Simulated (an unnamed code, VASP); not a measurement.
**Cross-check of Al2O3 (liquid Al2O3 at 2363 K) between VASP and the unnamed code**

Wanted: the spread between two codes on one cell, functional and k mesh. The cell is taken from a series of runs on this material, whose earlier steps may have relaxed, scaled, displaced or heated it; both programs get it as it stands.

Calculated with the unnamed code; plane waves, with VASP 6.6.1 beside it; PBE.

### Step 1. The structure

The cell holds 220 atoms: 88 Al and 132 O. Cell: a = 21.658 Å, b = 10.829 Å, c = 10.829 Å, α = 90.0°, β = 90.0°, γ = 90.0°. As first built, before any earlier steps moved the atoms or strained the cell (in the runner's words): 110 atoms (44 Al, 66 O) placed at random at 2.93 g/cm^3, melted at 4500 K for 20 ps at fixed volume with the Morse and Coulomb pair potential with partial charges (Pedone, Malavasi, Menziani, Cormack and Segre, J. Phys. Chem. B 110, 11780 (2006)). Snapshot at the end of a hold of 20 ps at 2363 K and fixed volume. The cell was repeated 2 x 1 x 1. Then every atom was moved at random, 0.03 A r.m.s. a Cartesian component (hydrogen 0.6 of that).

### Step 2. VASP: single point, PBE

A single point takes one fixed geometry, so differences don't come from the geometry; what else differs is listed under the comparison.

Lines of VASP's logs that name or quote its potential files are left out.

Contents of INCAR:

```
SYSTEM = Al2O3
PREC = Accurate
ENCUT = 520
EDIFF = 1E-06
NELM = 120
ISMEAR = -1
SIGMA = 0.05
LREAL = Auto
ALGO = Normal
GGA = PE
NBANDS = 682
LORBIT = 11
LWAVE = .FALSE.
LCHARG = .FALSE.
ISIF = 2
LASPH = .TRUE.
GGA_COMPAT = .FALSE.
EFERMI = MIDGAP
```

Contents of POSCAR:

```
Al2O3
1.0
   21.6582000000      0.0000000000      0.0000000000
    0.0000000000     10.8291000000      0.0000000000
    0.0000000000      0.0000000000     10.8291000000
Al O
88 132
Direct
    0.2113400000      0.1491800000      0.2550100000
    0.2913300000      0.7360400000      0.1649600000
    0.2754900000      0.0482300000      0.7095800000
    0.4795300000      0.6446000000      0.7370500000
    0.2708900000      0.3887700000      0.6707200000
    0.4403200000      0.3942700000      0.2857700000
    0.2998300000      0.9888400000      0.4158600000
    0.1298400000      0.5987200000      0.9891500000
    0.3517700000      0.1663500000      0.1824000000
    0.1928200000      0.7730300000      0.5126700000
    0.4744800000      0.0272600000      0.5722000000
    0.1979900000      0.7763500000      0.7915900000
    0.2146200000      0.1930900000      0.5899900000
    0.1318500000      0.0061000000      0.8120100000
    0.1660800000      0.9035900000      0.3299100000
    0.3178000000      0.4419500000      0.4018700000
    0.2042300000      0.4187500000      0.1244100000
    0.2680900000      0.5910600000      0.9142800000
    0.4134500000      0.5578500000      0.5876300000
    0.0737300000      0.1945500000      0.0437700000
    0.1595600000      0.4450300000      0.5196100000
    0.3961000000      0.1095300000      0.8496300000
    0.4951300000      0.7518800000      0.9755600000
    0.4942100000      0.3198300000      0.6249300000
    0.4446500000      0.1897000000      0.0320400000
    0.3273100000      0.7314700000      0.6648400000
    0.3782900000      0.4211700000      0.8541000000
    0.4049900000      0.8170800000      0.4446600000
    0.0142300000      0.4427400000      0.8710700000
    0.3290600000      0.8673300000      0.9082100000
[... 184 atom lines left out ...]
    0.6140200000      0.8313700000      0.4804800000
    0.8927500000      0.8533600000      0.0054600000
    0.8421300000      0.5005300000      0.5405100000
    0.8069500000      0.7443900000      0.8342500000
    0.7732800000      0.0743600000      0.5676700000
    0.6905900000      0.0048100000      0.1973800000
```

Contents of KPOINTS:

```
Automatic mesh
0
Gamma
1 1 1
0 0 0
```

PAW data sets: Al and O (PBE family, release 64).

Run with:

```console
$ export OMP_NUM_THREADS=3
$ mpirun -np 1 vasp_gam
```

Numbers of over 12 decimals in the logs are rounded to 6 here.

Log:

```text
[banner, memory and clock lines left out]
running    1 mpi-ranks, on    1 nodes
[...]
Offloading initialized ...    1 GPUs detected
[...]
LDA part: xc-table for (Slater+PW92), standard interpolation
 POSCAR, INCAR and KPOINTS ok, starting setup
[...]
entering main loop
       N       E                     dE             d eps       ncg     rms          rms(c)
DAV:   1     0.921701753830E+04    0.92170E+04   -0.61196E+05  1380   0.152E+03
DAV:   2    -0.863803314208E+03   -0.10081E+05   -0.96553E+04  1710   0.360E+02
DAV:   3    -0.175176064636E+04   -0.88796E+03   -0.87946E+03  1592   0.112E+02
DAV:   4    -0.176967909208E+04   -0.17918E+02   -0.17830E+02  1584   0.174E+01
[...]
DAV:  18    -0.150713793063E+04   -0.10982E-05   -0.43953E-05  1528   0.128E-02    0.954E-03
DAV:  19    -0.150713793095E+04   -0.32362E-06   -0.13629E-05  1592   0.613E-03    0.556E-03
DAV:  20    -0.150713793127E+04   -0.31952E-06   -0.43930E-06  1344   0.413E-03
   1 F= -.15071379E+04 E0= -.15071369E+04  d E =-.209616E-02
```

Parts of OUTCAR (step 2):

```text
  FREE ENERGIE OF THE ION-ELECTRON SYSTEM (eV)
  ---------------------------------------------------
  free  energy   TOTEN  =     -1507.1379312702 eV

  energy  without entropy=    -1507.1358351083  energy(sigma->0) =    -1507.13688319
```

The run ends at a pressure of 3.18 GPa, with forces up to 13 eV/Å.

### Step 3. The unnamed code: single point, PBE

The unnamed code runs on its default PAW (the set named soft_2) files.

The same cell, functional, mesh and smearing now go to the unnamed code, which takes its cutoff from its data sets.

Contents of input.yaml:

```yaml
crystal:
  lattice:
    - [21.6582, 0.0, 0.0]
    - [0.0, 10.8291, 0.0]
    - [0.0, 0.0, 10.8291]
  atoms:
    - { symbol: Al, position: [0.21134, 0.14918, 0.25501] }
    - { symbol: Al, position: [0.29133, 0.73604, 0.16496] }
    - { symbol: Al, position: [0.27549, 0.04823, 0.70958] }
    - { symbol: Al, position: [0.47953, 0.6446, 0.73705] }
    - { symbol: Al, position: [0.27089, 0.38877, 0.67072] }
    - { symbol: Al, position: [0.44032, 0.39427, 0.28577] }
    - { symbol: Al, position: [0.29983, 0.98884, 0.41586] }
    - { symbol: Al, position: [0.12984, 0.59872, 0.98915] }
    - { symbol: Al, position: [0.35177, 0.16635, 0.1824] }
    - { symbol: Al, position: [0.19282, 0.77303, 0.51267] }
    - { symbol: Al, position: [0.47448, 0.02726, 0.5722] }
    - { symbol: Al, position: [0.19799, 0.77635, 0.79159] }
    - { symbol: Al, position: [0.21462, 0.19309, 0.58999] }
    - { symbol: Al, position: [0.13185, 0.0061, 0.81201] }
    - { symbol: Al, position: [0.16608, 0.90359, 0.32991] }
    - { symbol: Al, position: [0.3178, 0.44195, 0.40187] }
    - { symbol: Al, position: [0.20423, 0.41875, 0.12441] }
    - { symbol: Al, position: [0.26809, 0.59106, 0.91428] }
    - { symbol: Al, position: [0.41345, 0.55785, 0.58763] }
    - { symbol: Al, position: [0.07373, 0.19455, 0.04377] }
    - { symbol: Al, position: [0.15956, 0.44503, 0.51961] }
    - { symbol: Al, position: [0.3961, 0.10953, 0.84963] }
    - { symbol: Al, position: [0.49513, 0.75188, 0.97556] }
    - { symbol: Al, position: [0.49421, 0.31983, 0.62493] }
    - { symbol: Al, position: [0.44465, 0.1897, 0.03204] }
    - { symbol: Al, position: [0.32731, 0.73147, 0.66484] }
    - { symbol: Al, position: [0.37829, 0.42117, 0.8541] }
    - { symbol: Al, position: [0.40499, 0.81708, 0.44466] }
    - { symbol: Al, position: [0.01423, 0.44274, 0.87107] }
    - { symbol: Al, position: [0.32906, 0.86733, 0.90821] }
[... 184 atom lines left out ...]
    - { symbol: O, position: [0.61402, 0.83137, 0.48048] }
    - { symbol: O, position: [0.89275, 0.85336, 0.00546] }
    - { symbol: O, position: [0.84213, 0.50053, 0.54051] }
    - { symbol: O, position: [0.80695, 0.74439, 0.83425] }
    - { symbol: O, position: [0.77328, 0.07436, 0.56767] }
    - { symbol: O, position: [0.69059, 0.00481, 0.19738] }
kpoints:
  mp_grid: { grid: [1, 1, 1] }
hamiltonian:
  xc: pbe
scf:
  occupations: { method: fermi_dirac, width: 0.05 }
output:
  forces: true
  eigenvalues: true
```

Run with:

```console
$ dft run input.yaml --threads 4 --pin off --max-ram 15872MiB --backend cpu --events-out ev --progress --plain --runs-dir out
```

Log:

```text
Engine: dft, aarch64-unknown-linux-gnu
Pseudopotentials: kind: paw
Pseudopotential: Al, paw, valence charge 3, recommended cutoff 420 eV (normal), Al.paw
Pseudopotential: O, paw, valence charge 6, recommended cutoff 420 eV (normal), O.paw
Functional definition: PBE
  parameter kappa = 0.804
  parameter beta = 0.066725
  exchange = pbe_x(kappa = kappa, mu = beta*pi^2/3)
  correlation = pbe_c(beta = beta)
Crystal: 220 atoms, lattice volume = 2539.844 Å³
Basis set: ecut = 420 eV, 49705 PW (Γ), exchange–correlation on 300×150×150 points (8 copies of the dense FFT grid, shifted against one another)
Bands: 748, of which v1, the nominal top of the filled ones, is band 528 counted from 1 (527 counted from 0)
Symmetry: 1 space group operations
Space group: P1 (ITA 1), of the structure as read, at distance tolerance 1.4e-4 Å
k-points: 1
Non-local potential: Al, projectors of the file, l = 0: 2, l = 1: 2, l = 2: 1
Non-local potential: O, projectors of the file, l = 0: 2, l = 1: 2, l = 2: 1
PAW form: soft (Blöchl's): semilocal exchange-correlation on the pseudo side does not see the compensation charge
PAW one-centre angular grid: Al, 110 points (default); XC on 64 Gauss nodes
PAW one-centre angular grid: O, 110 points (default); XC on 64 Gauss nodes
Initial density: superposition of atomic densities (neutral atoms: chi_scale 0, normalization atom), corrected by the library's trained network
Initial wavefunctions: pseudopotential atomic-orbital guess
Functional: x = pbe(κ = 0.804, μ = 0.219515), c = pbe(β = 0.066725)
SCF iter   1: F=—  HF=-122393.573349 eV  |F-HF|=—  |Δ(HF+E_count)|=         —  Δρ=3.97e-3  dr2=5.82e-1  ethr=1.77e-3  ⟨swp⟩=6.0  Hψ=3344  notcnv=0  defer=77
preconditioner: auto → Resta (q_TF=auto, 2.357 Å⁻¹)  ε∞=3.7  [insulator: Δε(μ)=1.039 eV  Ē_g=14.485 eV  σ=0.050 eV  W_gap=1.00  n_scr=544 (ndim 8)  ℏωp=23.9 eV  f_vac=0.033  D(μ)=0.00/eV (n_scr^D=0)  ε∞_Penn≈3.7]
SCF iter   2: F=—  HF=-122393.486469 eV  |F-HF|=—  |Δ(HF+E_count)|=   8.69e-2  Δρ=2.23e-3  dr2=1.22e-1  ethr=5.51e-5  ⟨swp⟩=2.0  Hψ=1268  notcnv=0  defer=213
SCF iter   3: F=—  HF=-122393.480404 eV  |F-HF|=—  |Δ(HF+E_count)|=   6.06e-3  Δρ=9.50e-4  dr2=4.02e-2  ethr=1.16e-5  ⟨swp⟩=2.0  Hψ=941  notcnv=0  defer=77
automatic band count: iteration 3 solves 612 bands in place of 748: the levels show a gap, and the empty bands left out lie too high to hold charge; the band table lists the bands solved (type scf.n_extra_bands for more)
SCF iter   4: F=—  HF=-122393.478257 eV  |F-HF|=—  |Δ(HF+E_count)|=   2.15e-3  Δρ=3.72e-4  dr2=3.52e-3  ethr=3.81e-6  ⟨swp⟩=2.0  Hψ=943  notcnv=0  defer=77
SCF iter   5: F=—  HF=-122393.478198 eV  |F-HF|=—  |Δ(HF+E_count)|=   5.85e-5  Δρ=2.10e-4  dr2=1.01e-3  ethr=3.34e-7  ⟨swp⟩=2.0  Hψ=1146  notcnv=0  defer=77
SCF iter   6: F=—  HF=-122393.478241 eV  |F-HF|=—  |Δ(HF+E_count)|=   4.28e-5  Δρ=7.11e-5  dr2=1.25e-4  ethr=9.61e-8  ⟨swp⟩=3.0  Hψ=941  notcnv=0  defer=77
SCF iter   7: F=—  HF=-122393.478263 eV  |F-HF|=—  |Δ(HF+E_count)|=   2.19e-5  Δρ=2.71e-5  dr2=2.04e-5  ethr=1.19e-8  ⟨swp⟩=2.0  Hψ=1043  notcnv=0  defer=77
SCF iter   8: F=—  HF=-122393.475451 eV  |F-HF|=—  |Δ(HF+E_count)|=   2.81e-3  Δρ=1.24e-5  dr2=3.90e-6  ethr=1.94e-9  ⟨swp⟩=3.0  Hψ=1065  notcnv=0  defer=77
SCF iter   9: F=—  HF=-122393.475454 eV  |F-HF|=—  |Δ(HF+E_count)|=   3.07e-6  Δρ=6.19e-6  dr2=9.60e-7  ethr=3.70e-10  ⟨swp⟩=2.0  Hψ=1063  notcnv=0  defer=77
SCF iter  10: F=—  HF=-122393.475455 eV  |F-HF|=—  |Δ(HF+E_count)|=   5.42e-7  Δρ=2.18e-6  dr2=1.35e-7  ethr=9.09e-11  ⟨swp⟩=3.0  Hψ=1045  notcnv=0  defer=77
SCF iter  11: F=-122393.475455 eV  HF=-122393.475455 eV  |F-HF|=2.01e-9  |Δ(HF+E_count)|=   1.20e-7  Δρ=1.46e-6  dr2=5.34e-8  ethr=9.47e-12  ⟨swp⟩=12.0  Hψ=2376  notcnv=0
SCF 1 converged in 11 iterations: F = -122393.475455 eV  dr2 = 5.34e-8
  greatest PAW one-centre occupation: 0.878 electrons in one spin orbital (limit 2), on the O atom at site 94 (counted from 0), in its partial waves of l = 0
SCF converged after 11 iterations
Free energy (F): -122393.475455 eV
Harris-Foulkes:  -122393.475455 eV  (|F-HF|=2.01e-9)
Internal energy: -122393.473655 eV  (E = F + TS)
E sigma→0 (E₀):  -122393.474555 eV
Entropy (-TS):   -0.001800 eV (-0.008 meV/atom)
Fermi energy:    6.598499 eV
--- Per-component energies (eV) ---
  E_band       = -1926.486982
  E_kinetic    = 25650.738890
  E_local      = -58807.849066  (includes V_loc(G=0)·N_el)
  E_nonlocal   = 7194.519783
  E_hartree    = 22139.686220
  E_xc         = -13351.751606
  E_vxc        = -15126.874804  (∫ρ·V_xc dr)
  E_paw        = -62066.357430  (= ΣΔE_a)
  E_vpaw       = -5116.721238  (= ΣTr[D̂ρ^β])
  E_aug_tail   = 0.330457  (compensation charges beyond the density's cutoff)
  E_ewald      = -43152.790904
  E_smearing   = -0.001800  (= −TS)
  E_closure    = 0.000000  (closes the sum)
  Σ components = -122393.475455   (vs F -122393.475455, Δ=0.00e0)
[...]
atom 165  O      0.25744651    -4.68477746    -6.01967873
  atom 166  O      2.37429206     3.54096691     0.18383884
  atom 167  O      1.46928463    -1.46158211     1.29996841
  atom 168  O      0.42264708    -0.88540119     2.99052862
  atom 169  O     -0.11924602    -0.90316079     3.03097389
  atom 170  O     -0.97584893    -1.76909504     0.00863173
  atom 171  O      0.83861500     1.71386142    -1.28149992
  atom 172  O      1.57427018     2.24871307    -0.41722742
  atom 173  O     -2.38074472     0.16528152     0.16396557
  atom 174  O     -1.28003339    -0.67906717    -0.46682645
  atom 175  O     -1.83878357     1.26616222    -0.06282853
  atom 176  O      0.41438023    -2.69189142    -0.56198839
  atom 177  O      2.22693177     1.75906106     1.12231549
  atom 178  O      0.17558917     0.44571699     0.17633207
  atom 179  O     -0.20540263    -2.47601707    -0.52545429
  atom 180  O     -6.69945578     4.22011911    -0.59329490
  atom 181  O     -0.80922245     5.23262698     0.77300814
  atom 182  O      0.63312943     3.99776621     2.85250781
  atom 183  O     -0.57805986    -0.07245854    -0.39492041
  atom 184  O     -1.52557814    -0.26592251    -0.06424524
  atom 185  O      1.00214542     0.49547326    -0.43883383
  atom 186  O      0.31053639     1.29594327    -0.88716011
  atom 187  O     -3.09657508     9.19499611    -6.20787681
  atom 188  O     -1.11343965    -0.49335993    -0.72544976
[...]
atom 213  O      2.71528884    -1.99902142    -0.39561537
  atom 214  O     -0.35843261    -0.75004282    -0.30515824
  atom 215  O      2.69641627     0.08219391    -0.72551863
  atom 216  O     -0.13535365    -0.36863772    -1.00724505
  atom 217  O     -1.99105412    -0.38283020     1.72231222
  atom 218  O     -1.59503663    -3.70653440    -2.01749376
  atom 219  O      1.33001277    -0.57501820    -7.32411921
  atom 220  O     -0.82937125     0.81857460     3.02907293
  max |Σ_I F_I| component: 1.51e-4 eV/Å
--- Band table (eV) ---
  k-point 0: bands = [... 524 lower, 5.7954, 5.9494, 5.9944, 6.2600, 6.9366, 7.4448, 7.8099, 8.1982, ... 80 higher]
```

Wall time 78 s (4 threads of Arm Neoverse V1, shared host); peak memory 4.3 GiB.

In the SCF lines HF is the Harris–Foulkes energy and dr2 the Hartree energy of the density residual, in eV; the loop may stop once dr2 is under the threshold and the program's other checks hold. Hψ counts applications of the Hamiltonian.

### Step 4. Comparison

Known differences besides the potentials themselves: the cutoff is 420 eV in the unnamed code and 520 eV in VASP (PREC = Accurate, projectors in real space). Total energies have different zeros and are not compared.

Both answers:

```csv
quantity,unnamed code,VASP,difference
gap on the k mesh (eV),0.677,0.659,+0.018
```

Forces on 9 of the 220 atoms, those with the largest forces and the largest differences (eV/Å; atoms numbered as in POSCAR):

```csv
atom,"unnamed code x, y, z","VASP x, y, z"
Al20,"1.930, 8.416, -9.596","1.923, 8.486, -9.672"
Al38,"-6.332, 6.715, -0.066","-6.389, 6.782, -0.051"
Al45,"1.190, -8.735, 5.984","1.208, -8.827, 6.044"
Al46,"-3.638, 9.575, 6.694","-3.666, 9.676, 6.769"
Al62,"9.147, 0.175, -0.745","9.290, 0.216, -0.755"
O138,"4.249, -3.398, 6.589","4.332, -3.481, 6.741"
O161,"3.856, -1.980, 4.514","3.955, -2.023, 4.617"
O187,"-3.097, 9.195, -6.208","-3.116, 9.299, -6.276"
O208,"-0.247, -5.905, -6.006","-0.223, -6.035, -6.118"
```

The forces differ by 36 meV/Å r.m.s., which is 1.5 % of the r.m.s. force of 2.465 eV/Å (both taken over all components). A gap on the mesh is an upper bound, since the band edges may lie between its points.

### Step 5. What came out

- r.m.s. force difference (single point, PBE): 1.5 % of the r.m.s. force

**Reading.** The r.m.s. force difference is 1.5 % of the r.m.s. force (single point, PBE), within the 3 % picked in this series as the mark of a large difference. Such differences can come from data sets, numerical settings and the points named under the comparisons, not from the functional's error against experiment.

[Lines on the potential files, build, host, timing and source positions are cut from VASP's logs without a mark.]

[Logs are printed without paths, hosts, clocks, repeated set-up lines and the standing remarks that a program may print on its own settings, such as how far it seeks lower states.]

[Hosts, paths, dates, database ids (printed as entryN), source tags and the programs' standing remarks are cut or masked in the printed files.]

[VASP runs that did not converge can be left out without a line of their own.]
